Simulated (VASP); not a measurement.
# RbLuSe2 (R-3m) in VASP: further runs, part 3 of 3

VASP 6.6.1. The steps go on from the part before.

## 5. Electric field gradients, PBEsol (zz strain of -1 %)

Contents of INCAR:

```
ALGO     = Normal         # electronic algorithm
EDIFF    = 1E-8           # SCF threshold, eV
ENCUT    = 520            # plane-wave cutoff, eV
GGA      = PS             # functional
ISIF     = 2              # what is computed and relaxed
ISMEAR   = -1             # smearing method
LASPH    = T              # aspherical terms in the spheres
LCHARG   = F              # write CHGCAR
LEFG     = T            
LREAL    = F              # projectors in reciprocal space
LWAVE    = F              # write WAVECAR
NBANDS   = 31             # bands
NELM     = 80             # most SCF steps
PREC     = Accurate       # precision mode
SIGMA    = 0.03           # smearing width, eV
```

Contents of KPOINTS:

```
k-points
0
Gamma
  7 7 7
```

Contents of POSCAR:

```
RbLuSe2
1.0
    2.0647010171      1.1920556880      7.7926167000
   -2.0647010171      1.1920556880      7.7926167000
    0.0000000000     -2.3841113760      7.7926167000
Rb Lu Se
1 1 2
Direct
    0.0000000000      0.0000000000      0.0000000000
    0.5000000000      0.5000000000      0.5000000000
    0.2317900000      0.2317900000      0.2317900000
    0.7682100000      0.7682100000      0.7682100000
```

Potentials or basis: VASP PAW PBE potentials, release 64 (Rb_sv, Lu, Se).

On the command line:

```
$ cat potpaw_PBE.64/Rb_sv/POTCAR potpaw_PBE.64/Lu/POTCAR potpaw_PBE.64/Se/POTCAR > POTCAR
$ mpirun -np 1 vasp_std > vasp.out
```

OUTCAR:

```text
EDIFF = 1E-8
   ENCUT = 520
   GGA = PS
   ISIF = 2
   ISMEAR = -1
   LASPH = T
   LREAL = F
   NELM = 80
   PREC = Accurate

 ion  position               nearest neighbor table
   1  0.000  0.000  0.000-   4 3.36   3 3.36   4 3.36   4 3.36   3 3.36   3 3.36   2 4.57   2 4.57
                             2 4.57   2 4.57   2 4.57   2 4.57
   2  0.500  0.500  0.500-   3 2.83   4 2.83   3 2.83   3 2.83   4 2.83   4 2.83   1 4.57   1 4.57
                             1 4.57   1 4.57   1 4.57   1 4.57
   3  0.232  0.232  0.232-   2 2.83   2 2.83   2 2.83   1 3.36   1 3.36   1 3.36
   4  0.768  0.768  0.768-   2 2.83   2 2.83   2 2.83   1 3.36   1 3.36   1 3.36

  LATTYP: Found a trigonal (rhomboedric) cell.
 ALAT       =     8.1491632752
 COS(alpha) =     0.8716138131

  Lattice vectors:

 A1 = (   2.0647010171,   1.1920556880,   7.7926167000)
 A2 = (  -2.0647010171,   1.1920556880,   7.7926167000)
 A3 = (   0.0000000000,  -2.3841113760,   7.7926167000)

Analysis of symmetry for initial positions (statically):
=====================================================================
 Subroutine PRICEL returns:
 Original cell was already a primitive cell.

 Routine SETGRP: Setting up the symmetry group for a
 trigonal (rhombohedral) supercell.

 Subroutine GETGRP returns: Found 12 space group operations
 (whereof 12 operations were pure point group operations)
 out of a pool of 12 trial point group operations.

The static configuration has the point symmetry D_3d.

Analysis of symmetry for dynamics (positions and initial velocities):
=====================================================================
 Subroutine PRICEL returns:
 Original cell was already a primitive cell.

 Routine SETGRP: Setting up the symmetry group for a
 trigonal (rhombohedral) supercell.

 Subroutine GETGRP returns: Found 12 space group operations
 (whereof 12 operations were pure point group operations)
 out of a pool of 12 trial point group operations.

The dynamic configuration has the point symmetry D_3d.

 Subroutine INISYM returns: Found 12 space group operations
 (whereof 12 operations are pure point group operations),
 and found     1 'primitive' translations

----------------------------------------------------------------------------------------

                                     Primitive cell

  volume of cell :     115.0769

  direct lattice vectors                    reciprocal lattice vectors
     2.064701017  1.192055688  7.792616700     0.242165813  0.139814497  0.042775533
    -2.064701017  1.192055688  7.792616700    -0.242165813  0.139814497  0.042775533
     0.000000000 -2.384111376  7.792616700     0.000000000 -0.279628994  0.042775533

  length of vectors
     8.149163275  8.149163275  8.149163275     0.282881814  0.282881814  0.282881814

  position of ions in fractional coordinates (direct lattice)
     0.000000000  0.000000000  0.000000000
     0.500000000  0.500000000  0.500000000
     0.231790000  0.231790000  0.231790000
     0.768210000  0.768210000  0.768210000

  ion indices of the primitive-cell ions
   primitive index   ion index
                 1           1
                 2           2
                 3           3
                 4           4

[... 88 lines left out ...]
   IALGO  =     38    algorithm
   IMIX   =      4    mixing-type and parameters
     AMIX     =   0.40;   BMIX     =  1.00
     AMIX_MAG =   1.60;   BMIX_MAG =  1.00
  volume/ion in A,a.u.               =      28.77       194.14
  Fermi-wavevector in a.u.,A,eV,Ry     =   1.205956  2.278926 19.787349  1.454329
  Thomas-Fermi vector in A             =   2.341637
   LORBIT       =      0    0 simple, 1 ext, 2 COOP (PROOUT), +10 PAW based schemes
   GGA     = PS    functional components
   LHFCALC =     F    Hartree Fock is set to
   AEXX    =    0.0000 exact exchange contribution
   IVDW    =     0    specifies the selected vdW correction
   LEPSILON=     F    determine dielectric tensor
   LRPA    =     F    only Hartree local field effects (RPA)
 non-spin polarized calculation
  energy-cutoff  :      520.00
  volume of cell :      115.08
 maximum number of plane-waves:      3128
 NGX is ok and might be reduce to    64
   NGX = 31   NGY = 31   NGZ = 31

 number of electron      46.0000005 magnetization

 Free energy of the ion-electron system (eV)
  ---------------------------------------------------
  ext. energy  EPLUGINS =         0.00000000
  ---------------------------------------------------
  free energy    TOTEN  =       -20.40331725 eV

  energy without entropy =      -20.40331725  energy(sigma->0) =      -20.40331725

 E-fermi :   2.3366     XC(G=0):  -9.2887

 val. band max:        1.5559168850   @ k =   0.0000   0.0000   0.0000
 cond. band min:       3.4082656334   @ k =  -0.4286  -0.4286   0.1429
 fundamental gap:      1.8523487484
 Fermi energy:         2.3365653477

 k-point     1 :       0.0000    0.0000    0.0000
  band No.  band energies     occupation
      1     -53.9846      2.00000
      2     -24.6899      2.00000
      3     -24.6416      2.00000
      4     -24.6122      2.00000
      5     -24.6122      2.00000
      6     -10.6008      2.00000
[... 805 lines left out ...]
     30       7.2121      0.00000
     31       7.9092      0.00000

 [... further k-points ...]

------------------------ aborting loop because EDIFF is reached ----------------------------------------

  FORCE on cell =-STRESS in cart. coord.  units (eV):
  Direction    XX          YY          ZZ          XY          YZ          ZX
  --------------------------------------------------------------------------------------
  -------------------------------------------------------------------------------------
  Total       -0.5044436     -0.5044436      0.0222905      0.0000000      0.0000000      0.0000000
  in kB       -7.0231984     -7.0231984      0.3103436      0.0000000      0.0000000      0.0000000
  external PRESSURE =      -4.5786844 kB  Pullay stress =       0.0000000 kB

 VOLUME and BASIS-vectors are now :
 -----------------------------------------------------------------------------
  energy-cutoff  :      520.00
  volume of cell :      115.08
      direct lattice vectors                 reciprocal lattice vectors
     2.064701017  1.192055688  7.792616700     0.242165813  0.139814497  0.042775533
    -2.064701017  1.192055688  7.792616700    -0.242165813  0.139814497  0.042775533
     0.000000000 -2.384111376  7.792616700     0.000000000 -0.279628994  0.042775533

 POSITION                                       TOTAL-FORCE (eV/Angst)
 -----------------------------------------------------------------------------------
      0.00000      0.00000      0.00000         0.000000      0.000000      0.000000
      0.00000      0.00000     11.68893         0.000000      0.000000      0.000000
      0.00000      0.00000      5.41875         0.000000      0.000000     -0.089616
      0.00000      0.00000     17.95910         0.000000      0.000000      0.089616
 -----------------------------------------------------------------------------------
    total drift:                               -0.000000      0.000000     -0.000000

  FREE ENERGIE OF THE ION-ELECTRON SYSTEM (eV)
  ---------------------------------------------------
  free  energy   TOTEN  =       -20.4033172461 eV

  energy  without entropy=      -20.4033172461  energy(sigma->0) =      -20.40331725

 Electric field gradients (V/A^2)
---------------------------------------------------------------------
 ion       V_xx      V_yy      V_zz      V_xy      V_xz      V_yz
---------------------------------------------------------------------
   1      21.492    21.492   -42.985    -0.000    -0.000    -0.000
   2     -10.548   -10.548    21.096    -0.000     0.000    -0.000
   3       5.623     5.623   -11.247    -0.000    -0.000    -0.000
   4       5.623     5.623   -11.247     0.000     0.000    -0.000
---------------------------------------------------------------------

 Electric field gradients after diagonalization (V/A^2)
 (convention: |V_zz| > |V_xx| > |V_yy|)
----------------------------------------------------------------------
 ion       V_xx      V_yy      V_zz     asymmetry (V_yy - V_xx)/ V_zz
----------------------------------------------------------------------
   1      21.492    21.492   -42.985       0.000
   2     -10.548   -10.548    21.096       0.000
   3       5.623     5.623   -11.247       0.000
   4       5.623     5.623   -11.247       0.000
----------------------------------------------------------------------

           NMR quadrupolar parameters

 Cq : quadrupolar parameter    Cq=e*Q*V_zz/h
 eta: asymmetry parameters     (V_yy - V_xx)/ V_zz
 Q  : nuclear electric quadrupole moment in mb (millibarn)
----------------------------------------------------------------------
 ion       Cq(MHz)       eta       Q (mb)
----------------------------------------------------------------------
   1      -0.104       0.000       1.000
   2       0.051       0.000       1.000
   3      -0.027       0.000       1.000
   4      -0.027       0.000       1.000
----------------------------------------------------------------------
```

Wall time 27 min (1 thread of Oxide Virtual Turin-like, shared host); peak memory 0.63 GiB.

Results:

```
Free energy                             : -20.4033 eV
Pressure                                : -0.5 GPa
Largest force                           : 0.090 eV/Å
Band gap on the k mesh                  : 1.85 eV (least direct gap 2.62 eV)
Largest electric field gradient by atom : Rb -43.0; Lu +21.1; Se -11.2 V/Å²
```

Forces on the atoms (eV/Å):
```
Rb   0.000  0.000  0.000
Lu   0.000  0.000  0.000
Se   0.000  0.000 -0.090
Se   0.000  0.000  0.090
```

Stress tensor (GPa, compression positive):
```
-0.70  0.00  0.00
 0.00 -0.70  0.00
 0.00  0.00  0.03
```

Electric field gradients, principal values (V/Å²):
| atom | least | middle | greatest (by size) |
| --- | --- | --- | --- |
| 1 Rb | 21.492 | 21.492 | -42.985 |
| 2 Lu | -10.548 | -10.548 | 21.096 |
| 3 Se | 5.623 | 5.623 | -11.247 |
| 4 Se | 5.623 | 5.623 | -11.247 |

Caveat: the cell differs from its parent crystal (zz strain of -1 %); without QUAD_EFG the Cq values of the log hold for a quadrupole moment of 1 mb, not for the nuclei; the PAW data sets were made with another functional, which shifts forces and pressure a little; spin-orbit coupling is left out, which moves the levels of the heavy elements; an odd mesh through Γ misses points on the zone boundary, where band edges can lie.

## 6. Electric field gradients, PBEsol (zz strain of -1 %)

Contents of INCAR:

```
SYSTEM = RbLuSe2
PREC = Accurate
ENCUT = 520
EDIFF = 1E-8
ISMEAR = -1
SIGMA = 0.03
LREAL = .FALSE.
LASPH = .TRUE.
NELM = 100
ALGO = Normal
ISIF = 2
LWAVE = .FALSE.
LCHARG = .FALSE.
GGA = PS
LEFG = .TRUE.
NBANDS = 31
```

Contents of KPOINTS:

```
Automatic mesh
0
G
  7 7 7
  0 0 0
```

POSCAR is that of step 5.

Potentials or basis: VASP PAW PBE potentials, release 64 (Rb_sv, Lu, Se).

On the command line:

```
$ cat potpaw_PBE.64/Rb_sv/POTCAR potpaw_PBE.64/Lu/POTCAR potpaw_PBE.64/Se/POTCAR > POTCAR
$ mpirun -np 1 vasp_std > vasp.out
```

OUTCAR:

```text
SYSTEM = RbLuSe2
   PREC = Accurate
   ENCUT = 520
   EDIFF = 1E-8
   ISMEAR = -1
   LREAL = .FALSE.
   LASPH = .TRUE.
   NELM = 100
   ISIF = 2
   GGA = PS

 ion  position               nearest neighbor table
   1  0.000  0.000  0.000-   4 3.36   3 3.36   4 3.36   4 3.36   3 3.36   3 3.36   2 4.57   2 4.57
                             2 4.57   2 4.57   2 4.57   2 4.57
   2  0.500  0.500  0.500-   3 2.83   4 2.83   3 2.83   3 2.83   4 2.83   4 2.83   1 4.57   1 4.57
                             1 4.57   1 4.57   1 4.57   1 4.57
   3  0.232  0.232  0.232-   2 2.83   2 2.83   2 2.83   1 3.36   1 3.36   1 3.36
   4  0.768  0.768  0.768-   2 2.83   2 2.83   2 2.83   1 3.36   1 3.36   1 3.36

  LATTYP: Found a trigonal (rhomboedric) cell.
[... 1049 lines left out ...]
---------------------------------------------------------------------
   1      21.492    21.492   -42.985    -0.000    -0.000    -0.000
   2     -10.548   -10.548    21.096    -0.000     0.000    -0.000
   3       5.623     5.623   -11.247    -0.000    -0.000    -0.000
   4       5.623     5.623   -11.247     0.000     0.000    -0.000
---------------------------------------------------------------------

 Electric field gradients after diagonalization (V/A^2)
 (convention: |V_zz| > |V_xx| > |V_yy|)
----------------------------------------------------------------------
 ion       V_xx      V_yy      V_zz     asymmetry (V_yy - V_xx)/ V_zz
----------------------------------------------------------------------
   1      21.492    21.492   -42.985       0.000
   2     -10.548   -10.548    21.096       0.000
   3       5.623     5.623   -11.247       0.000
   4       5.623     5.623   -11.247       0.000
----------------------------------------------------------------------

           NMR quadrupolar parameters

 Cq : quadrupolar parameter    Cq=e*Q*V_zz/h
 eta: asymmetry parameters     (V_yy - V_xx)/ V_zz
 Q  : nuclear electric quadrupole moment in mb (millibarn)
----------------------------------------------------------------------
 ion       Cq(MHz)       eta       Q (mb)
----------------------------------------------------------------------
   1      -0.104       0.000       1.000
   2       0.051       0.000       1.000
   3      -0.027       0.000       1.000
   4      -0.027       0.000       1.000
----------------------------------------------------------------------
```

stdout:

```text
POSCAR found type information on POSCAR RbLuSe
 POSCAR found :  3 types and       4 ions
 scaLAPACK will be used
 -----------------------------------------------------------------------------
|                                                                             |
|                                                                             |
|     You enforced a specific xc type in the INCAR file but a different       |
|     I HOPE YOU KNOW WHAT YOU ARE DOING!                                     |
|                                                                             |
 -----------------------------------------------------------------------------

 LDA part: xc-table for (Slater+PW92), standard interpolation
 POSCAR, INCAR and KPOINTS ok, starting setup
 FFT: planning ... GRIDC
 FFT: planning ... GRID_SOFT
 FFT: planning ... GRID
 WAVECAR not read
 entering main loop
ion   1

ion   2

ion   3

ion   4
```

Run time: 28 min. Hardware: 1 thread of Oxide Virtual Turin-like, shared host; peak memory 0.64 GiB.

Results:

```yaml
Free_energy: -20.4033 eV
Pressure: -0.5 GPa
Largest_force: 0.090 eV/Å
Band_gap_on_the_k_mesh: 1.85 eV (least direct gap 2.62 eV)
Largest_electric_field_gradient_by_atom: Rb -43.0; Lu +21.1; Se -11.2 V/Å²
```

Forces in eV/Å, atoms in the order of the input:
```
Rb   0.000  0.000  0.000
Lu   0.000  0.000  0.000
Se   0.000  0.000 -0.090
Se   0.000  0.000  0.090
```

Electric field gradients, principal values (V/Å²):
```csv
atom,least,middle,greatest (by size)
1 Rb,21.492,21.492,-42.985
2 Lu,-10.548,-10.548,21.096
3 Se,5.623,5.623,-11.247
4 Se,5.623,5.623,-11.247
```

Caveat: the cell differs from its parent crystal (zz strain of -1 %); without QUAD_EFG the Cq values of the log hold for a quadrupole moment of 1 mb, not for the nuclei; the PAW data sets were made with another functional, which shifts forces and pressure a little; spin-orbit coupling is left out, which moves the levels of the heavy elements; an odd mesh through Γ misses points on the zone boundary, where band edges can lie.

## 7. The runs side by side

```csv
cell,gap on the mesh (eV),pressure (GPa),largest force (eV/Å)
"a = 8.057 Å, angles 29.1°, 4 atoms",1.70,2.3,0.16
"a = 8.074 Å, angles 29.6°, 4 atoms",1.85,0.0,0.03
"a = 8.149 Å, angles 29.4°, 4 atoms",1.85,-0.5,0.09
```

Alike in all rows: task electric field gradients; level PBEsol; potentials or basis VASP PAW PBE potentials, release 64 (Rb_sv, Lu, Se); no spin polarisation; k mesh 7 × 7 × 7; cutoff (eV) 520; smearing fermi-dirac 0.03 eV.

Caveats: the PAW data sets were made with another functional, which shifts forces and pressure a little; spin-orbit coupling is left out, which moves the levels of the heavy elements; an odd mesh through Γ misses points on the zone boundary, where band edges can lie.

Total energies depend on the potentials used, so only differences within one code and one set of settings carry meaning.
